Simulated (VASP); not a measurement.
A calculation with VASP 6.6.1 of RbMnSe2 (native input, structure from a POSCAR):

INCAR

```
PREC = Accurate
ENCUT = 520
EDIFF = 1E-6
ISMEAR = 0
SIGMA = 0.05
LREAL = F
LASPH = T
NELM = 120
ALGO = Fast
ISIF = 2
LWAVE = F
LCHARG = T
ISPIN = 2
MAGMOM = 0 0 0 4
LORBIT = 11
LMAXMIX = 4
GGA = CA
LELF = T
LVHAR = T
```

KPOINTS

```
regular mesh
0
Gamma
  9 9 9
```

Contents of POSCAR:

```
RbMnSe2
7.6236
   -0.265201348444      0.265201348444      0.926999842594
    0.265201348444     -0.265201348444      0.926999842594
    0.265201348444      0.265201348444     -0.926999842594
Rb Se Mn
1 2 1
Direct
    0.0000000000      0.0000000000      0.0000000000
    0.3474210000      0.3474210000      0.0000000000
    0.6525790000      0.6525790000      0.0000000000
    0.2500000000      0.7500000000      0.5000000000
```

Potentials or basis: VASP PAW LDA potentials, release 64 (Rb_sv, Se, Mn_pv).

Run with:

```console
$ cat potpaw_LDA.64/Rb_sv/POTCAR potpaw_LDA.64/Se/POTCAR potpaw_LDA.64/Mn_pv/POTCAR > POTCAR
$ mpirun -np 1 vasp_std > vasp.out
```

The cell comes from a database or a generator and needn't be the stable form of this composition.

Problem. Write the same calculation in another form: ASE script, structure typed inline.

Solution. As run:

run.py

```python
from ase import Atoms
from ase.calculators.vasp import Vasp
from ase.dft.bandgap import bandgap

atoms = Atoms(
    ['Rb', 'Se', 'Se', 'Mn'],
    cell=[[-2.021789, 2.021789, 7.067076], [2.021789, -2.021789, 7.067076], [2.021789, 2.021789, -7.067076]],
    scaled_positions=[[0.0, 0.0, 0.0], [0.347421, 0.347421, 0.0], [0.652579, 0.652579, 0.0], [0.25, 0.75, 0.5]],
    pbc=True,
)
atoms.set_initial_magnetic_moments([0.0, 0.0, 0.0, 4.0])
calc = Vasp(
    directory='calc',
    xc='lda',
    pp='LDA',
    setups='recommended',
    prec='Accurate',
    encut=520,
    ediff=1e-06,
    ismear=0,
    sigma=0.05,
    lreal=False,
    lasph=True,
    nelm=100,
    algo='Normal',
    isif=2,
    lwave=False,
    lcharg=True,
    ispin=2,
    lorbit=11,
    lmaxmix=4,
    lelf=True,
    lvhar=True,
    kpts=[9, 9, 9],
    gamma=True,
    nbands=29,
)
atoms.calc = calc

print('energy (eV):', atoms.get_potential_energy())
print('free energy (eV):', atoms.get_potential_energy(force_consistent=True))
print('forces (eV/A):')
print(atoms.get_forces())
print('stress (eV/A^3, Voigt):', atoms.get_stress())
print('Fermi level (eV):', calc.get_fermi_level())
print('moment (muB):', atoms.get_magnetic_moment())
print('site moments (muB):', atoms.get_magnetic_moments())
gap, top, bottom = bandgap(calc)
print('band gap (eV):', gap, 'from (spin, k, band)', top, 'to', bottom)
```

Potentials or basis: VASP PAW LDA potentials, release 64 (Rb_sv, Se, Mn_pv).

Run with:

```bash
$ python run.py
```

Both were run:

|  | native input, structure from a POSCAR | ASE script, structure typed inline |
| --- | --- | --- |
| Pressure | -4.3 GPa | -4.4 GPa |
| Largest force | 0.394 eV/Å | 0.394 eV/Å |
| Band gap on the k mesh | none (metal or under the smearing width) | none (metal or under the smearing width) |
| Net moment | 4.00 μB per cell | 4.00 μB per cell |
| Site moments | Rb +0.01; Se -0.02; Mn +3.64 μB | Rb +0.01; Se -0.02; Mn +3.64 μB |
| Valence electrons inside the program's atomic spheres | Rb 7.30; Se 3.83; Mn 11.48 | Rb 7.30; Se 3.83; Mn 11.48 |

Keys that steer only the numerical path or the files written may differ.

Caveat: a cell with one magnetic atom can't hold antiferromagnetic order, which such compounds often take; semilocal functionals often make such compounds metallic where correlation or magnetic order opens a gap, which also shifts bond lengths.

Cost: of two timed runs behind this (LDA single point; inputs of 4 atoms), the shorter took 15 min of wall time and the longer 26 min, on one MPI rank of Intel Xeon Platinum 8488C (Sapphire Rapids). The hosts were shared, so the times are rough.
